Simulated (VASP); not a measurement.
# CaC2 (I4/mmm) in VASP: a series of runs

The runs below take CaC2 through relaxation of shape and atoms at fixed volume, with r2SCAN.

Everything below comes from runs of VASP 6.6.1. Logs are shortened: lines on timing, memory, paths and dates and some standing lists are left out, and cuts for length are marked.

**1. The cell of the first run**

It takes space group I4/mmm (No. 139, tetragonal). Conventional cell: a = 3.780 Å, b = 3.780 Å, c = 6.289 Å, α = 90.00°, β = 90.00°, γ = 90.00°. Ca (site symmetry 4/mmm) has 10 C at 2.53 to 2.74 Å within 3.3 Å. Within 1.7 Å of C (site symmetry 4mm) lie 1 C at 1.24 Å.

**2. Relaxation of shape and atoms at fixed volume, r2SCAN (14.97 Å³/atom)**

File POSCAR:

```
CaC2
1.0
   -1.8898932427      1.8898932427      3.1444524768
    1.8898932427     -1.8898932427      3.1444524768
    1.8898932427      1.8898932427     -3.1444524768
Ca C
1 2
Direct
    0.0000000000      0.0000000000      0.0000000000
    0.5983881301      0.5983881301      0.0000000000
    0.4016118699      0.4016118699      0.0000000000
```

File INCAR.step1:

```
SYSTEM = CaC2
PREC = Accurate
ENCUT = 600
ISMEAR = 0
SIGMA = 0.02
LREAL = .FALSE.
LASPH = .TRUE.
NELM = 100
GGA = PE
ALGO = Normal
EDIFF = 1E-4
LWAVE = .TRUE.
LCHARG = .FALSE.
```

File INCAR.step2:

```
SYSTEM = CaC2
PREC = Accurate
ENCUT = 600
EDIFF = 1E-7
ISMEAR = 0
SIGMA = 0.02
LREAL = .FALSE.
LASPH = .TRUE.
NELM = 100
ALGO = Normal
ISIF = 4
LWAVE = .FALSE.
LCHARG = .FALSE.
METAGGA = R2SCAN
LMIXTAU = .TRUE.
IBRION = 2
NSW = 50
EDIFFG = -0.01
ISTART = 1
```

File KPOINTS:

```
regular mesh
0
G
  10 10 10
  0 0 0
```

Potentials or basis: VASP PAW PBE potentials, release 64 (Ca_sv, C).

Command:

```console
$ cat potpaw_PBE.64/Ca_sv/POTCAR potpaw_PBE.64/C/POTCAR > POTCAR
$ cp INCAR.step1 INCAR
$ mpirun -np 1 vasp_std > vasp.out
$ cp INCAR.step2 INCAR
$ mpirun -np 1 vasp_std > vasp.out
```

OUTCAR:

```text
SYSTEM = CaC2
   PREC = Accurate
   ENCUT = 600
   EDIFF = 1E-7
   ISMEAR = 0
   LREAL = .FALSE.
   LASPH = .TRUE.
   NELM = 100
   ISIF = 4
   METAGGA = R2SCAN
   IBRION = 2
   NSW = 50
   EDIFFG = -0.01
   ISTART = 1

 ion  position               nearest neighbor table
   1  0.000  0.000  0.000-   2 2.53   3 2.53
   2  0.598  0.598  0.000-   3 1.24   1 2.53
   3  0.402  0.402  0.000-   2 1.24   1 2.53

  LATTYP: Found a body centered tetragonal cell.
 ALAT       =     3.7797864854
 C/A-ratio  =     1.6638254510

  Lattice vectors:

 A1 = (  -1.8898932427,   1.8898932427,   3.1444524768)
 A2 = (   1.8898932427,  -1.8898932427,   3.1444524768)
 A3 = (   1.8898932427,   1.8898932427,  -3.1444524768)

Analysis of symmetry for initial positions (statically):
=====================================================================
 Subroutine PRICEL returns:
 Original cell was already a primitive cell.

 Routine SETGRP: Setting up the symmetry group for a
 body centered tetragonal supercell.

 Subroutine GETGRP returns: Found 16 space group operations
 (whereof 16 operations were pure point group operations)
 out of a pool of 16 trial point group operations.

The static configuration has the point symmetry D_4h.

Analysis of symmetry for dynamics (positions and initial velocities):
=====================================================================
 Subroutine PRICEL returns:
 Original cell was already a primitive cell.

 Routine SETGRP: Setting up the symmetry group for a
 body centered tetragonal supercell.

 Subroutine GETGRP returns: Found 16 space group operations
 (whereof 16 operations were pure point group operations)
 out of a pool of 16 trial point group operations.

The dynamic configuration has the point symmetry D_4h.

 Subroutine INISYM returns: Found 16 space group operations
 (whereof 16 operations are pure point group operations),
 and found     1 'primitive' translations

----------------------------------------------------------------------------------------

                                     Primitive cell

  volume of cell :      44.9241

  direct lattice vectors                    reciprocal lattice vectors
[... 105 lines left out ...]
   EFERMI_NEDOS =   21; number of points for ismear=-14 and -15
   IALGO  =     38    algorithm
   IMIX   =      4    mixing-type and parameters
     AMIX     =   0.40;   BMIX     =  1.00
     AMIX_MAG =   1.60;   BMIX_MAG =  1.00
  volume/ion in A,a.u.               =      14.97       101.05
  Fermi-wavevector in a.u.,A,eV,Ry     =   1.206903  2.280717 19.818458  1.456616
  Thomas-Fermi vector in A             =   2.342557
   LORBIT       =      0    0 simple, 1 ext, 2 COOP (PROOUT), +10 PAW based schemes
   METAGGA = R2SCAN    functional components
   LHFCALC =     F    Hartree Fock is set to
   AEXX    =    0.0000 exact exchange contribution
   IVDW    =     0    specifies the selected vdW correction
   LEPSILON=     F    determine dielectric tensor
   LRPA    =     F    only Hartree local field effects (RPA)
 conjugate gradient relaxation of ions
 non-spin polarized calculation
 Gauss-broadening in eV      SIGMA  =   0.02
  energy-cutoff  :      600.00
  volume of cell :       44.92
 maximum number of plane-waves:      1521
 NGX is ok and might be reduce to    36
   NGX = 17   NGY = 17   NGZ = 17

--------------------------------------- Ionic step        1  -------------------------------------------

 number of electron      17.9999999 magnetization

 Free energy of the ion-electron system (eV)
  ---------------------------------------------------
  ext. energy  EPLUGINS =         0.00000000
  ---------------------------------------------------
  free energy    TOTEN  =       -27.28031919 eV

  energy without entropy =      -27.28031919  energy(sigma->0) =      -27.28031919

------------------------ aborting loop because EDIFF is reached ----------------------------------------

  FORCE on cell =-STRESS in cart. coord.  units (eV):
  Direction    XX          YY          ZZ          XY          YZ          ZX
  --------------------------------------------------------------------------------------
  -------------------------------------------------------------------------------------
  Total        1.1142367      1.1142367      2.8421587      0.0000000      0.0000000      0.0000000
  in kB       39.7382241     39.7382241    101.3629705      0.0000000      0.0000000      0.0000000
  external PRESSURE =      60.2798063 kB  Pullay stress =       0.0000000 kB
[... 209 lines left out ...]
--------------------------------------- Ionic step        7  -------------------------------------------

 number of electron      17.9999999 magnetization

 Free energy of the ion-electron system (eV)
  ---------------------------------------------------
  ext. energy  EPLUGINS =         0.00000000
  ---------------------------------------------------
  free energy    TOTEN  =       -27.28858609 eV

  energy without entropy =      -27.28858609  energy(sigma->0) =      -27.28858609

 E-fermi :   1.8390     XC(G=0): -10.2362

 val. band max:        1.6314324784   @ k =  -0.4000  -0.4000   0.4000
 cond. band min:       3.0250428392   @ k =   0.5000   0.5000  -0.0000
 fundamental gap:      1.3936103608
 Fermi energy:         1.8390184261

 k-point     1 :       0.0000    0.0000    0.0000
  band No.  band energies     occupation
      1     -38.6128      2.00000
      2     -18.7556      2.00000
      3     -18.7556      2.00000
      4     -18.6312      2.00000
      5     -12.2076      2.00000
      6      -1.2469      2.00000
      7      -0.8736      2.00000
      8       0.7049      2.00000
      9       0.7049      2.00000
     10       5.1830      0.00000
     11       5.1830      0.00000
     12       6.5551      0.00000
     13       7.7777      0.00000
[... 354 lines left out ...]
  band No.  band energies     occupation
      1     -38.5929      2.00000
      2     -18.9042      2.00000
      3     -18.8472      2.00000
      4     -18.6838      2.00000
      5     -11.7471      2.00000
      6      -2.5300      2.00000
      7      -0.9140      2.00000
      8      -0.4680      2.00000
      9       0.9610      2.00000
     10       5.0524      0.00000
     11       6.9607      0.00000
     12       9.1139      0.00000
     13       9.5300      0.00000

 [... further k-points ...]

------------------------ aborting loop because EDIFF is reached ----------------------------------------

  FORCE on cell =-STRESS in cart. coord.  units (eV):
  Direction    XX          YY          ZZ          XY          YZ          ZX
  --------------------------------------------------------------------------------------
  -------------------------------------------------------------------------------------
  Total        1.2430882      1.2430882      1.2229910      0.0000000      0.0000000      0.0000000
  in kB       44.3335957     44.3335957     43.6168457      0.0000000      0.0000000      0.0000000
  external PRESSURE =      44.0946791 kB  Pullay stress =       0.0000000 kB
[... 18 lines left out ...]
  FREE ENERGIE OF THE ION-ELECTRON SYSTEM (eV)
  ---------------------------------------------------
  free  energy   TOTEN  =       -27.2885860900 eV

  energy  without entropy=      -27.2885860900  energy(sigma->0) =      -27.28858609

 reached required accuracy - stopping structural energy minimisation
```

Run time: 22 min. Hardware: 1 thread of Intel Xeon 8259CL, shared host; peak memory 0.28 GiB.

Results:

| Property | Result |
| --- | --- |
| Free energy | -27.2886 eV |
| Energy gained by relaxing | 2.8 meV/atom |
| Ionic steps | 7 |
| Pressure after relaxing | 4.4 GPa |
| Largest force after relaxing | 0.009 eV/Å |
| Band gap on the k mesh | 1.39 eV (least direct gap 2.54 eV) |

Forces on the atoms (eV/Å):
```
Ca   0.000  0.000  0.000
C    0.000  0.000 -0.009
C    0.000  0.000  0.009
```

The path:
| step | energy change (eV) | largest force (eV/Å) | pressure (GPa) | volume (Å³) |
| --- | --- | --- | --- | --- |
| 1 | 0.0000 | 1.0989 | 6.03 | 44.92 |
| 2 | 0.4324 | 6.6401 | -4.96 | 44.92 |
| 3 | -0.0076 | 0.1900 | 4.33 | 44.92 |
| 4 | -0.0077 | 0.0694 | 4.49 | 44.92 |
| 5 | -0.0077 | 0.0491 | 4.52 | 44.92 |
| 6 | -0.0082 | 0.0208 | 4.44 | 44.92 |
| 7 | -0.0083 | 0.0088 | 4.41 | 44.92 |

Final structure:
```
Ca C
1.0
    -1.88486    1.88486    3.16126
     1.88486   -1.88486    3.16126
     1.88486    1.88486   -3.16126
Ca C
1 2
Direct
  0.00000 0.00000 0.00000
  0.59895 0.59895 0.00000
  0.40105 0.40105 0.00000
```

Caveat: the PAW data sets were made with another functional, which shifts forces and pressure a little. A k mesh can miss the band edges.

**3. Relaxation of shape and atoms at fixed volume, r2SCAN (15.45 Å³/atom)**

This run uses another cell than the first one, of 15.45 Å³/atom.

File POSCAR:

```
CaC2
1.0
   -1.9138892584      1.9138892584      3.1639517402
    1.9138892584     -1.9138892584      3.1639517402
    1.9138892584      1.9138892584     -3.1639517402
Ca C
1 2
Direct
    0.0000000000      0.0000000000      0.0000000000
    0.5979132070      0.5979132070      0.0000000000
    0.4020867930      0.4020867930      0.0000000000
```

File INCAR.step1:

```
PREC     = Accurate       # precision mode
ENCUT    = 600            # plane-wave cutoff, eV
ISMEAR   = 0              # smearing method
SIGMA    = 0.02           # smearing width, eV
LREAL    = False          # projectors in reciprocal space
LASPH    = True           # aspherical terms in the spheres
NELM     = 80             # most SCF steps
GGA      = PE             # functional
ALGO     = Normal         # electronic algorithm
EDIFF    = 1E-4           # SCF threshold, eV
LWAVE    = True           # write WAVECAR
LCHARG   = False          # write CHGCAR
```

File INCAR.step2:

```
PREC     = Accurate       # precision mode
ENCUT    = 600            # plane-wave cutoff, eV
EDIFF    = 1E-6           # SCF threshold, eV
ISMEAR   = 0              # smearing method
SIGMA    = 0.02           # smearing width, eV
LREAL    = False          # projectors in reciprocal space
LASPH    = True           # aspherical terms in the spheres
NELM     = 80             # most SCF steps
ALGO     = Normal         # electronic algorithm
ISIF     = 4              # what is computed and relaxed
LWAVE    = False          # write WAVECAR
LCHARG   = False          # write CHGCAR
METAGGA  = R2SCAN         # meta-GGA
LMIXTAU  = True         
IBRION   = 2              # ionic algorithm
NSW      = 50             # ionic steps
EDIFFG   = -0.01          # ionic threshold
ISTART   = 1
```

File KPOINTS:

```
Automatic mesh
0
Gamma
  10 10 10
```

Potentials or basis: VASP PAW PBE potentials, release 64 (Ca_sv, C).

Command:

```console
$ cat potpaw_PBE.64/Ca_sv/POTCAR potpaw_PBE.64/C/POTCAR > POTCAR
$ cp INCAR.step1 INCAR
$ mpirun -np 1 vasp_std > vasp.out
$ cp INCAR.step2 INCAR
$ mpirun -np 1 vasp_std > vasp.out
```

OUTCAR:

```text
PREC = Accurate
   ENCUT = 600
   EDIFF = 1E-6
   ISMEAR = 0
   LREAL = False
   LASPH = True
   NELM = 80
   ISIF = 4
   METAGGA = R2SCAN
   IBRION = 2
   NSW = 50
   EDIFFG = -0.01
   ISTART = 1

 ion  position               nearest neighbor table
   1  0.000  0.000  0.000-   2 2.54   3 2.54
   2  0.598  0.598  0.000-   3 1.24   1 2.54
   3  0.402  0.402  0.000-   2 1.24   1 2.54

  LATTYP: Found a body centered tetragonal cell.
 ALAT       =     3.8277785168
 C/A-ratio  =     1.6531529849

  Lattice vectors:

 A1 = (  -1.9138892584,   1.9138892584,   3.1639517402)
 A2 = (   1.9138892584,  -1.9138892584,   3.1639517402)
 A3 = (   1.9138892584,   1.9138892584,  -3.1639517402)

Analysis of symmetry for initial positions (statically):
=====================================================================
 Subroutine PRICEL returns:
 Original cell was already a primitive cell.

 Routine SETGRP: Setting up the symmetry group for a
 body centered tetragonal supercell.

 Subroutine GETGRP returns: Found 16 space group operations
 (whereof 16 operations were pure point group operations)
 out of a pool of 16 trial point group operations.

The static configuration has the point symmetry D_4h.

Analysis of symmetry for dynamics (positions and initial velocities):
=====================================================================
 Subroutine PRICEL returns:
[... 350 lines left out ...]
 Free energy of the ion-electron system (eV)
  ---------------------------------------------------
  ext. energy  EPLUGINS =         0.00000000
  ---------------------------------------------------
  free energy    TOTEN  =       -27.31934770 eV

  energy without entropy =      -27.31934770  energy(sigma->0) =      -27.31934770

 E-fermi :   1.5429     XC(G=0): -10.0833

 val. band max:        1.4201897514   @ k =   0.5000   0.5000   0.5000
 cond. band min:       2.9501872540   @ k =   0.5000   0.5000  -0.0000
 fundamental gap:      1.5299975026
 Fermi energy:         1.5428922675

 k-point     1 :       0.0000    0.0000    0.0000
  band No.  band energies     occupation
      1     -38.9271      2.00000
      2     -19.0661      2.00000
      3     -19.0661      2.00000
      4     -18.9400      2.00000
      5     -12.3074      2.00000
      6      -1.3532      2.00000
      7      -1.0848      2.00000
      8       0.5173      2.00000
      9       0.5173      2.00000
     10       5.0329      0.00000
     11       5.0329      0.00000
     12       6.3647      0.00000
     13       7.4385      0.00000
[... 354 lines left out ...]
  band No.  band energies     occupation
      1     -38.9103      2.00000
      2     -19.1937      2.00000
      3     -19.1454      2.00000
      4     -18.9870      2.00000
      5     -11.8826      2.00000
      6      -2.6620      2.00000
      7      -1.0511      2.00000
      8      -0.6086      2.00000
      9       0.7821      2.00000
     10       4.9043      0.00000
     11       6.7925      0.00000
     12       8.7828      0.00000
     13       9.1621      0.00000

 [... further k-points ...]

------------------------ aborting loop because EDIFF is reached ----------------------------------------

  FORCE on cell =-STRESS in cart. coord.  units (eV):
  Direction    XX          YY          ZZ          XY          YZ          ZX
  --------------------------------------------------------------------------------------
  -------------------------------------------------------------------------------------
  Total        0.6254019      0.6254019      0.6066222      0.0000000      0.0000000      0.0000000
  in kB       21.6145572     21.6145572     20.9655098      0.0000000      0.0000000      0.0000000
  external PRESSURE =      21.3982080 kB  Pullay stress =       0.0000000 kB
[... 18 lines left out ...]
  FREE ENERGIE OF THE ION-ELECTRON SYSTEM (eV)
  ---------------------------------------------------
  free  energy   TOTEN  =       -27.3193476979 eV

  energy  without entropy=      -27.3193476979  energy(sigma->0) =      -27.31934770

 reached required accuracy - stopping structural energy minimisation
```

OUTCAR.step1:

```text
PREC = Accurate
   ENCUT = 600
   ISMEAR = 0
   LREAL = False
   LASPH = True
[... 610 lines left out ...]
      0.00000      0.00000      0.00000        -0.000000     -0.000000     -0.000000
      0.00000      0.00000      3.78354        -0.000000     -0.000000      1.686557
      0.00000      0.00000      2.54437         0.000000      0.000000     -1.686557
 -----------------------------------------------------------------------------------
    total drift:                                0.000000      0.000000     -0.000000

  FREE ENERGIE OF THE ION-ELECTRON SYSTEM (eV)
  ---------------------------------------------------
  free  energy   TOTEN  =       -20.2943871730 eV

  energy  without entropy=      -20.2943871730  energy(sigma->0) =      -20.29438717
```

OSZICAR.step1:

```text
N       E                     dE             d eps       ncg     rms          rms(c)
DAV:   1     0.134935613063E+03    0.13494E+03   -0.97520E+03  2652   0.146E+03
DAV:   2    -0.145231110578E+02   -0.14946E+03   -0.14443E+03  3070   0.331E+02
DAV:   3    -0.227352815899E+02   -0.82122E+01   -0.80759E+01  3552   0.751E+01
DAV:   4    -0.230818152485E+02   -0.34653E+00   -0.34630E+00  4894   0.141E+01
DAV:   5    -0.230842513198E+02   -0.24361E-02   -0.24358E-02  3612   0.113E+00    0.919E+00
DAV:   6    -0.204943232420E+02    0.25899E+01   -0.60562E+00  3187   0.153E+01    0.441E+00
DAV:   7    -0.202899493575E+02    0.20437E+00   -0.17312E+00  3979   0.766E+00    0.182E+00
DAV:   8    -0.203018473877E+02   -0.11898E-01   -0.29013E-01  3337   0.393E+00    0.506E-01
DAV:   9    -0.202934577547E+02    0.83896E-02   -0.43634E-02  3534   0.137E+00    0.147E-01
DAV:  10    -0.202943169198E+02   -0.85917E-03   -0.68819E-03  4187   0.570E-01    0.762E-02
DAV:  11    -0.202944624108E+02   -0.14549E-03   -0.24184E-04  3453   0.129E-01    0.622E-02
DAV:  12    -0.202943871730E+02    0.75238E-04   -0.39790E-04  3417   0.164E-01
   1 F= -.20294387E+02 E0= -.20294387E+02  d E =-.255934E-35
```

Wall time 28 min (1 thread of Intel Xeon 8259CL, shared host); peak memory 0.28 GiB.

What came out:

| Property | Result |
| --- | --- |
| Free energy | -27.3193 eV |
| Energy gained by relaxing | 2.7 meV/atom |
| Ionic steps | 13 |
| Pressure after relaxing | 2.1 GPa |
| Band gap on the k mesh | 1.53 eV (least direct gap 2.63 eV) |

The path:
```
step  energy change (eV)  largest force (eV/Å)  pressure (GPa)  volume (Å³)
   1              0.0000                1.0747            3.68        46.36
   2              0.4123                6.5060           -6.80        46.36
   3             -0.0073                0.1794            2.07        46.36
   4             -0.0074                0.0708            2.22        46.36
   5             -0.0074                0.0485            2.26        46.36
   6             -0.0074                0.0294            2.28        46.36
   7             -0.0079                0.0021            2.20        46.36
   8             -0.0080                0.0102            2.16        46.36
   9             -0.0080                0.0108            2.16        46.36
  10             -0.0080                0.0127            2.15        46.36
  11             -0.0080                0.0127            2.15        46.36
  12             -0.0080                0.0747            2.04        46.36
  13             -0.0080                0.0017            2.14        46.36
```

Final structure:
```yaml
crystal:
  lattice:
    - [-1.90849, 1.90849, 3.18188]
    - [1.90849, -1.90849, 3.18188]
    - [1.90849, 1.90849, -3.18188]
  atoms:
    - { symbol: Ca, position: [0.00000, 0.00000, 0.00000] }
    - { symbol: C, position: [0.59841, 0.59841, 0.00000] }
    - { symbol: C, position: [0.40159, 0.40159, 0.00000] }
```

Levels at points of the mesh, in eV from the valence-band top:
```
           k point  band 6  band 7  band 8  band 9  band 10  band 11  band 12  band 13
(0.00, 0.00, 0.00)   -2.77   -2.50   -0.90   -0.90     3.61     3.61     4.94     6.02
(0.50, 0.00, 0.00)   -4.55   -2.44   -1.82   -0.86     5.30     6.44     6.88     7.11
(0.50, 0.50, 0.00)   -3.35   -2.75   -1.55   -1.10     1.53     6.38     7.31     8.04
(0.50, 0.50, 0.50)   -4.88   -1.57   -1.57    0.00     3.78     6.97     7.10     7.40
```

Caveat: the PAW data sets were made with another functional, which shifts forces and pressure a little.
